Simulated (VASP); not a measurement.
# NbRu (Pm-3m) in VASP: notebook

The runs below take NbRu through single point, with r2SCAN.

Program: VASP 6.6.1. These are calculated values, not measurements. Logs are shortened: lines on timing, memory, paths and dates and some standing lists are left out, and cuts for length are marked.

### 1 The crystal as given

The structure is cubic, space group Pm-3m (No. 221). Conventional cell: a = 3.130 Å, b = 3.130 Å, c = 3.130 Å, α = 90.00°, β = 90.00°, γ = 90.00°. Nb (site symmetry m-3m) is surrounded by 8 Ru at 2.71 Å. Ru (site symmetry m-3m) has 8 Nb at 2.71 Å as nearest neighbours.

### 2 Single point, r2SCAN

Contents of POSCAR:

```
NbRu
1.0
    3.1300234708      0.0000000000      0.0000000000
    0.0000000000      3.1300234708      0.0000000000
    0.0000000000      0.0000000000      3.1300234708
Nb Ru
1 1
Direct
    0.0000000000      0.0000000000      0.0000000000
    0.5000000000      0.5000000000      0.5000000000
```

Contents of INCAR.step1:

```
SYSTEM = NbRu
PREC = Accurate
ENCUT = 520
ISMEAR = 1
SIGMA = 0.05
LREAL = .FALSE.
LASPH = .TRUE.
NELM = 60
NBANDS = 20
GGA = PE
ALGO = Normal
EDIFF = 1E-4
LWAVE = .TRUE.
LCHARG = .FALSE.
```

Contents of INCAR.step2:

```
SYSTEM = NbRu
PREC = Accurate
ENCUT = 520
EDIFF = 1E-6
ISMEAR = 1
SIGMA = 0.05
LREAL = .FALSE.
LASPH = .TRUE.
NELM = 60
ALGO = Normal
ISIF = 2
LWAVE = .FALSE.
LCHARG = .TRUE.
METAGGA = R2SCAN
LMIXTAU = .TRUE.
LELF = .TRUE.
LVHAR = .TRUE.
NBANDS = 20
ISTART = 1
```

Contents of KPOINTS:

```
regular mesh
0
G
  7 7 7
  0 0 0
```

Potentials or basis: VASP PAW PBE potentials, release 64 (Nb_sv, Ru_pv).

Command:

```sh
cat potpaw_PBE.64/Nb_sv/POTCAR potpaw_PBE.64/Ru_pv/POTCAR > POTCAR
cp INCAR.step1 INCAR
mpirun -np 1 vasp_std > vasp.out
cp INCAR.step2 INCAR
mpirun -np 1 vasp_std > vasp.out
```

OUTCAR:

```text
SYSTEM = NbRu
   PREC = Accurate
   ENCUT = 520
   EDIFF = 1E-6
   ISMEAR = 1
   LREAL = .FALSE.
   LASPH = .TRUE.
   NELM = 60
   ISIF = 2
   METAGGA = R2SCAN
   ISTART = 1

 ion  position               nearest neighbor table
   1  0.000  0.000  0.000-   2 2.71   2 2.71   2 2.71   2 2.71   2 2.71   2 2.71   2 2.71   2 2.71

   2  0.500  0.500  0.500-   1 2.71   1 2.71   1 2.71   1 2.71   1 2.71   1 2.71   1 2.71   1 2.71

  LATTYP: Found a simple cubic cell.
 ALAT       =     3.1300234708

  Lattice vectors:

 A1 = (   3.1300234708,   0.0000000000,   0.0000000000)
 A2 = (   0.0000000000,   3.1300234708,   0.0000000000)
 A3 = (   0.0000000000,   0.0000000000,   3.1300234708)

Analysis of symmetry for initial positions (statically):
=====================================================================
 Subroutine PRICEL returns:
 Original cell was already a primitive cell.

 Routine SETGRP: Setting up the symmetry group for a
 simple cubic supercell.

 Subroutine GETGRP returns: Found 48 space group operations
 (whereof 48 operations were pure point group operations)
 out of a pool of 48 trial point group operations.

The static configuration has the point symmetry O_h .

Analysis of symmetry for dynamics (positions and initial velocities):
=====================================================================
 Subroutine PRICEL returns:
 Original cell was already a primitive cell.

 Routine SETGRP: Setting up the symmetry group for a
 simple cubic supercell.

 Subroutine GETGRP returns: Found 48 space group operations
 (whereof 48 operations were pure point group operations)
 out of a pool of 48 trial point group operations.

The dynamic configuration has the point symmetry O_h .

 Subroutine INISYM returns: Found 48 space group operations
 (whereof 48 operations are pure point group operations),
 and found     1 'primitive' translations

----------------------------------------------------------------------------------------

                                     Primitive cell

  volume of cell :      30.6650

  direct lattice vectors                    reciprocal lattice vectors
     3.130023471  0.000000000  0.000000000     0.319486422  0.000000000  0.000000000
     0.000000000  3.130023471  0.000000000     0.000000000  0.319486422  0.000000000
     0.000000000  0.000000000  3.130023471     0.000000000  0.000000000  0.319486422

  length of vectors
     3.130023471  3.130023471  3.130023471     0.319486422  0.319486422  0.319486422

  position of ions in fractional coordinates (direct lattice)
     0.000000000  0.000000000  0.000000000
     0.500000000  0.500000000  0.500000000

  ion indices of the primitive-cell ions
   primitive index   ion index
                 1           1
                 2           2

----------------------------------------------------------------------------------------

 KPOINTS: regular mesh

Automatic generation of k-mesh.
 Grid dimensions read from file:
 generate k-points for:    7    7    7

 Generating k-lattice:

  Cartesian coordinates                     Fractional coordinates (reciprocal lattice)
     0.045640917  0.000000000  0.000000000     0.142857143  0.000000000  0.000000000
     0.000000000  0.045640917  0.000000000     0.000000000  0.142857143  0.000000000
     0.000000000  0.000000000  0.045640917     0.000000000  0.000000000  0.142857143

  Length of vectors
     0.045640917  0.045640917  0.045640917

  Shift w.r.t. Gamma in fractional coordinates (k-lattice)
     0.000000000  0.000000000  0.000000000

 Subroutine IBZKPT returns following result:
 ===========================================

 Found     20 irreducible k-points:

 Following reciprocal coordinates:
            Coordinates               Weight
  0.000000  0.000000  0.000000      1.000000
  0.142857  0.000000  0.000000      6.000000
  0.285714  0.000000  0.000000      6.000000
  0.428571  0.000000  0.000000      6.000000
  0.142857  0.142857  0.000000     12.000000
  0.285714  0.142857  0.000000     24.000000
[... 12 lines left out ...]
  0.428571  0.428571  0.285714     24.000000
  0.428571  0.428571  0.428571      8.000000
   k-points           NKPTS =     20   k-points in BZ     NKDIM =     20   number of bands    NBANDS=     20
   number of dos      NEDOS =    301   number of ions     NIONS =      2
   total plane-waves  NPLWV =  13824
   dimension x,y,z NGX =    24 NGY =   24 NGZ =   24
   dimension x,y,z NGXF=    48 NGYF=   48 NGZF=   48
   ions per type =               1   1
   NGX,Y,Z   is equivalent  to a cutoff of  12.75, 12.75, 12.75 a.u.
   NGXF,Y,Z  is equivalent  to a cutoff of  25.49, 25.49, 25.49 a.u.
 SYSTEM =  NbRu
   PREC   = accura    normal or accurate (medium, high low for compatibility)
   ISTART =      1    job   : 0-new  1-cont  2-samecut
   ICHARG =      0    charge: 1-file 2-atom 10-const
   ISPIN  =      1    spin polarized calculation?
   LNONCOLLINEAR =      F non collinear calculations
   LSORBIT =      F    spin-orbit coupling
   LASPH  =      T    aspherical Exc in radial PAW
   ENCUT  =  520.0 eV  38.22 Ry    6.18 a.u.   5.82  5.82  5.82*2*pi/ulx,y,z
   NELM   =     60;   NELMIN=  2; NELMDL=  0     # of ELM steps
   EDIFF  = 0.1E-05   stopping-criterion for ELM
   LREAL  =      F    real-space projection
   EDIFFG = 0.1E-04   stopping-criterion for IOM
   NSW    =      0    number of steps for IOM
   IBRION =     -1    ionic relax: 0-MD 1-quasi-New 2-CG
   NFREE  =      0    steps in history (QN), initial steepest desc. (CG)
   ISIF   =      2    stress and relaxation
   ISYM   =      2    0-nonsym 1-usesym 2-fastsym
   POTIM  = 0.5000    time-step for ionic-motion
   TEBEG  =    0.0;   TEEND  =   0.0 temperature during run
   PSTRESS=    0.0 pullay stress
   NELECT =      27.0000    total number of electrons
   NUPDOWN=      -1.0000    fix difference up-down
   EMIN   =  10.00;   EMAX   =-10.00  energy-range for DOS
   EFERMI =   0.00;   METHOD = LEGACY
   ISMEAR =     1;   SIGMA  =   0.05  broadening in eV -4-tet -1-fermi 0-gaus
   EFERMI_NEDOS =   21; number of points for ismear=-14 and -15
   IALGO  =     38    algorithm
   IMIX   =      4    mixing-type and parameters
     AMIX     =   0.40;   BMIX     =  1.00
     AMIX_MAG =   1.60;   BMIX_MAG =  1.00
  volume/ion in A,a.u.               =      15.33       103.47
  Fermi-wavevector in a.u.,A,eV,Ry     =   1.569092  2.965154 33.498233  2.462051
  Thomas-Fermi vector in A             =   2.671026
   LORBIT       =      0    0 simple, 1 ext, 2 COOP (PROOUT), +10 PAW based schemes
   METAGGA = R2SCAN    functional components
   LHFCALC =     F    Hartree Fock is set to
   AEXX    =    0.0000 exact exchange contribution
   IVDW    =     0    specifies the selected vdW correction
   LEPSILON=     F    determine dielectric tensor
   LRPA    =     F    only Hartree local field effects (RPA)
 non-spin polarized calculation
 Methfessel and Paxton  Order N= 1 SIGMA  =   0.05
  energy-cutoff  :      520.00
  volume of cell :       30.66
 maximum number of plane-waves:       846
 NGX is ok and might be reduce to    24
   NGX = 11   NGY = 11   NGZ = 11

 number of electron      26.9999996 magnetization

 Free energy of the ion-electron system (eV)
  ---------------------------------------------------
  ext. energy  EPLUGINS =         0.00000000
  ---------------------------------------------------
  free energy    TOTEN  =       -50.71131528 eV

  energy without entropy =      -50.71118891  energy(sigma->0) =      -50.71127315

 E-fermi :  13.2182     XC(G=0): -14.5963

 val. band max:       13.1901915510   @ k =   0.4286   0.4286   0.4286
 cond. band min:      13.2516668010   @ k =   0.2857   0.1429   0.1429
 fundamental gap:      0.0614752499
 Fermi energy:        13.2182354625

 k-point     1 :       0.0000    0.0000    0.0000
  band No.  band energies     occupation
      1     -44.2629      2.00000
      2     -31.4538      2.00000
      3     -31.4538      2.00000
      4     -31.4538      2.00000
      5     -19.3843      2.00000
      6     -19.3843      2.00000
[... 12 lines left out ...]
     19      22.2299      0.00000
     20      22.2299      0.00000

 k-point     2 :       0.1429    0.0000    0.0000
  band No.  band energies     occupation
      1     -44.2566      2.00000
      2     -31.4750      2.00000
      3     -31.4498      2.00000
      4     -31.4498      2.00000
      5     -19.4814      2.00000
      6     -19.3835      2.00000
[... 12 lines left out ...]
     19      21.0084      0.00000
     20      21.5955      0.00000

 k-point     3 :       0.2857    0.0000    0.0000
  band No.  band energies     occupation
      1     -44.2424      2.00000
      2     -31.5224      2.00000
      3     -31.4411      2.00000
      4     -31.4411      2.00000
      5     -19.6948      2.00000
      6     -19.3819      2.00000
[... 12 lines left out ...]
     19      18.8846      0.00000
     20      21.5951      0.00000

 k-point     4 :       0.4286    0.0000    0.0000
  band No.  band energies     occupation
      1     -44.2309      2.00000
      2     -31.5601      2.00000
      3     -31.4340      2.00000
      4     -31.4340      2.00000
      5     -19.8614      2.00000
      6     -19.3806      2.00000
[... 12 lines left out ...]
     19      17.8980      0.00000
     20      21.5951      0.00000

 k-point     5 :       0.1429    0.1429    0.0000
  band No.  band energies     occupation
      1     -44.2498      2.00000
      2     -31.4792      2.00000
      3     -31.4662      2.00000
      4     -31.4462      2.00000
      5     -19.4942      2.00000
      6     -19.4579      2.00000
[... 12 lines left out ...]
     19      21.5976      0.00000
     20      21.7677      0.00000
[... 261 lines left out ...]
      6     -19.6249      2.00000
[... 12 lines left out ...]
     19      21.5940      0.00000
     20      23.5517      0.00000

 k-point    18 :       0.4286    0.2857    0.2857
  band No.  band energies     occupation
      1     -44.1767      2.00000
      2     -31.5665      2.00000
      3     -31.5182      2.00000
      4     -31.5102      2.00000
      5     -19.7661      2.00000
      6     -19.6291      2.00000
[... 12 lines left out ...]
     19      21.0880      0.00000
     20      21.5942      0.00000

 k-point    19 :       0.4286    0.4286    0.2857
  band No.  band energies     occupation
      1     -44.1621      2.00000
      2     -31.5631      2.00000
      3     -31.5627      2.00000
      4     -31.5061      2.00000
      5     -19.7555      2.00000
      6     -19.7550      2.00000
[... 12 lines left out ...]
     19      21.4652      0.00000
     20      21.5928      0.00000

 k-point    20 :       0.4286    0.4286    0.4286
  band No.  band energies     occupation
      1     -44.1481      2.00000
      2     -31.5547      2.00000
      3     -31.5523      2.00000
      4     -31.5523      2.00000
      5     -19.7634      2.00000
      6     -19.7634      2.00000
[... 12 lines left out ...]
     19      21.6762      0.00000
     20      22.0149      0.00000

------------------------ aborting loop because EDIFF is reached ----------------------------------------

  FORCE on cell =-STRESS in cart. coord.  units (eV):
  Direction    XX          YY          ZZ          XY          YZ          ZX
  --------------------------------------------------------------------------------------
  -------------------------------------------------------------------------------------
  Total        1.3992762      1.3992762      1.3992762      0.0000000      0.0000000      0.0000000
  in kB       73.1090683     73.1090683     73.1090683      0.0000000      0.0000000      0.0000000
  external PRESSURE =      73.1090683 kB  Pullay stress =       0.0000000 kB

 VOLUME and BASIS-vectors are now :
 -----------------------------------------------------------------------------
  energy-cutoff  :      520.00
  volume of cell :       30.66
      direct lattice vectors                 reciprocal lattice vectors
     3.130023471  0.000000000  0.000000000     0.319486422  0.000000000  0.000000000
     0.000000000  3.130023471  0.000000000     0.000000000  0.319486422  0.000000000
     0.000000000  0.000000000  3.130023471     0.000000000  0.000000000  0.319486422

 POSITION                                       TOTAL-FORCE (eV/Angst)
 -----------------------------------------------------------------------------------
      0.00000      0.00000      0.00000         0.000000      0.000000      0.000000
      1.56501      1.56501      1.56501         0.000000      0.000000      0.000000
 -----------------------------------------------------------------------------------
    total drift:                                0.000000      0.000000     -0.000000

  FREE ENERGIE OF THE ION-ELECTRON SYSTEM (eV)
  ---------------------------------------------------
  free  energy   TOTEN  =       -50.7113152778 eV

  energy  without entropy=      -50.7111889059  energy(sigma->0) =      -50.71127315
```

Run time: 27 s. Hardware: 1 thread of AMD EPYC 9R45 (Zen 5), shared host; peak memory 0.12 GiB.

What came out:

```
Free energy            : -50.7113 eV
Pressure               : 7.3 GPa
Band gap on the k mesh : none (metal or under the smearing width)
```

Levels at points of the mesh, in eV from the Fermi level:
```
           k point  band 9  band 10  band 11  band 12  band 13  band 14  band 15  band 16  band 17  band 18
(0.00, 0.00, 0.00)   -6.39    -6.39    -2.64    -2.64    -2.64     0.93     0.93     3.70     3.70     3.70
```

Caveat: the PAW data sets were made with another functional, which shifts forces and pressure a little.

### 3 Single point, r2SCAN

This run uses another cell than the first one, of 15.82 Å³/atom, 1.032 times its volume.

Contents of POSCAR:

```
NbRu
1.0
    3.1626302286      0.0000000000      0.0000000000
    0.0000000000      3.1626302286      0.0000000000
    0.0000000000      0.0000000000      3.1626302286
Nb Ru
1 1
Direct
    0.0000000000      0.0000000000      0.0000000000
    0.5000000000      0.5000000000      0.5000000000
```

Contents of INCAR.step1:

```
PREC = Accurate
ENCUT = 520
ISMEAR = 1
SIGMA = 0.05
LREAL = False
LASPH = True
NELM = 60
NBANDS = 20
GGA = PE
ALGO = Normal
EDIFF = 1E-4
LWAVE = True
LCHARG = False
```

Contents of INCAR.step2:

```
PREC = Accurate
ENCUT = 520
EDIFF = 1E-6
ISMEAR = 1
SIGMA = 0.05
LREAL = False
LASPH = True
NELM = 60
ALGO = Normal
ISIF = 2
LWAVE = False
LCHARG = False
METAGGA = R2SCAN
LMIXTAU = True
NBANDS = 20
ISTART = 1
```

Contents of KPOINTS:

```
regular mesh
0
Gamma
  7 7 7
```

Potentials or basis: VASP PAW PBE potentials, release 64 (Nb_sv, Ru_pv).

Command:

```sh
cat potpaw_PBE.64/Nb_sv/POTCAR potpaw_PBE.64/Ru_pv/POTCAR > POTCAR
cp INCAR.step1 INCAR
mpirun -np 1 vasp_std > vasp.out
cp INCAR.step2 INCAR
mpirun -np 1 vasp_std > vasp.out
```

Wall time 27 s (1 thread of AMD EPYC 9R45 (Zen 5), shared host); peak memory 0.12 GiB.

It converged, with:

```yaml
Free_energy: -50.7304 eV
Pressure: -0.9 GPa
Band_gap_on_the_k_mesh: none (metal or under the smearing width)
```

Levels at points of the mesh, in eV from the Fermi level:
```
           k point  band 11  band 12  band 13  band 14  band 15  band 16
(0.00, 0.00, 0.00)    -2.55    -2.55    -2.55     0.90     0.90     3.53
```

Caveat: the PAW data sets were made with another functional, which shifts forces and pressure a little.

### 4 Single point, r2SCAN

This run uses another cell than the first one, of 16.30 Å³/atom, 1.063 times its volume.

Contents of POSCAR:

```
NbRu
1.0
    3.1945781508      0.0000000000      0.0000000000
    0.0000000000      3.1945781508      0.0000000000
    0.0000000000      0.0000000000      3.1945781508
Nb Ru
1 1
Direct
    0.0000000000      0.0000000000      0.0000000000
    0.5000000000      0.5000000000      0.5000000000
```

Contents of INCAR.step1:

```
ALGO = Normal
EDIFF = 1E-4
ENCUT = 520
GGA = PE
ISMEAR = 1
LASPH = T
LCHARG = F
LREAL = F
LWAVE = T
NBANDS = 20
NELM = 100
PREC = Accurate
SIGMA = 0.05
```

Contents of INCAR.step2:

```
ALGO = Normal
EDIFF = 1E-6
ENCUT = 520
ISIF = 2
ISMEAR = 1
ISTART = 1
LASPH = T
LCHARG = T
LELF = T
LMIXTAU = T
LREAL = F
LVHAR = T
LWAVE = F
METAGGA = R2SCAN
NBANDS = 20
NELM = 100
PREC = Accurate
SIGMA = 0.05
```

Contents of KPOINTS:

```
k-points
0
Gamma
  7 7 7
```

Command:

```sh
cat potpaw_PBE.64/Nb_sv/POTCAR potpaw_PBE.64/Ru_pv/POTCAR > POTCAR
cp INCAR.step1 INCAR
mpirun -np 1 vasp_std > vasp.out
cp INCAR.step2 INCAR
mpirun -np 1 vasp_std > vasp.out
```

Run time: 30 s. Hardware: 1 thread of AMD EPYC 9R45 (Zen 5), shared host; peak memory 0.12 GiB.

Results (log left out):

```yaml
Free_energy: -50.7034 eV
Pressure: -7.9 GPa
Band_gap_on_the_k_mesh: none (metal or under the smearing width)
```

Levels at points of the mesh, in eV from the Fermi level:
```csv
k point,band 10,band 11,band 12,band 13,band 14,band 15,band 16,band 17
"(0.00, 0.00, 0.00)",-5.88,-2.47,-2.47,-2.47,0.86,0.86,3.37,3.37
```

Caveat: the PAW data sets were made with another functional, which shifts forces and pressure a little.

### 5 Single point, r2SCAN

This run uses another cell than the first one, of 16.79 Å³/atom, 1.095 times its volume.

Contents of POSCAR:

```
NbRu
1.0
    3.2258995418      0.0000000000      0.0000000000
    0.0000000000      3.2258995418      0.0000000000
    0.0000000000      0.0000000000      3.2258995418
Nb Ru
1 1
Direct
    0.0000000000      0.0000000000      0.0000000000
    0.5000000000      0.5000000000      0.5000000000
```

Contents of INCAR.step1:

```
SYSTEM = NbRu
ALGO = Normal
EDIFF = 1E-4
ENCUT = 520
GGA = PE
ISMEAR = 1
LASPH = .True.
LCHARG = .False.
LREAL = .False.
LWAVE = .True.
NBANDS = 20
NELM = 80
PREC = Accurate
SIGMA = 0.05
```

Contents of INCAR.step2:

```
SYSTEM = NbRu
ALGO = Normal
EDIFF = 1E-6
ENCUT = 520
ISIF = 2
ISMEAR = 1
ISTART = 1
LASPH = .True.
LCHARG = .False.
LMIXTAU = .True.
LREAL = .False.
LWAVE = .False.
METAGGA = R2SCAN
NBANDS = 20
NELM = 80
PREC = Accurate
SIGMA = 0.05
```

Contents of KPOINTS:

```
k-points
0
Gamma
  7 7 7
  0 0 0
```

Command:

```sh
cat potpaw_PBE.64/Nb_sv/POTCAR potpaw_PBE.64/Ru_pv/POTCAR > POTCAR
cp INCAR.step1 INCAR
mpirun -np 1 vasp_std > vasp.out
cp INCAR.step2 INCAR
mpirun -np 1 vasp_std > vasp.out
```

It took 29 s on 1 thread of AMD EPYC 9R45 (Zen 5), shared host; peak memory 0.12 GiB.

Results (log left out):

```yaml
Free_energy: -50.6373 eV
Pressure: -13.9 GPa
Band_gap_on_the_k_mesh: none (metal or under the smearing width)
```

Levels at points of the mesh, in eV from the Fermi level:
| k point | band 10 | band 11 | band 12 | band 13 | band 14 | band 15 | band 16 | band 17 |
| --- | --- | --- | --- | --- | --- | --- | --- | --- |
| (0.00, 0.00, 0.00) | -5.60 | -2.33 | -2.33 | -2.33 | 0.88 | 0.88 | 3.28 | 3.28 |

Caveat: the PAW data sets were made with another functional, which shifts forces and pressure a little.

(Part 1 of 2 ends here.)
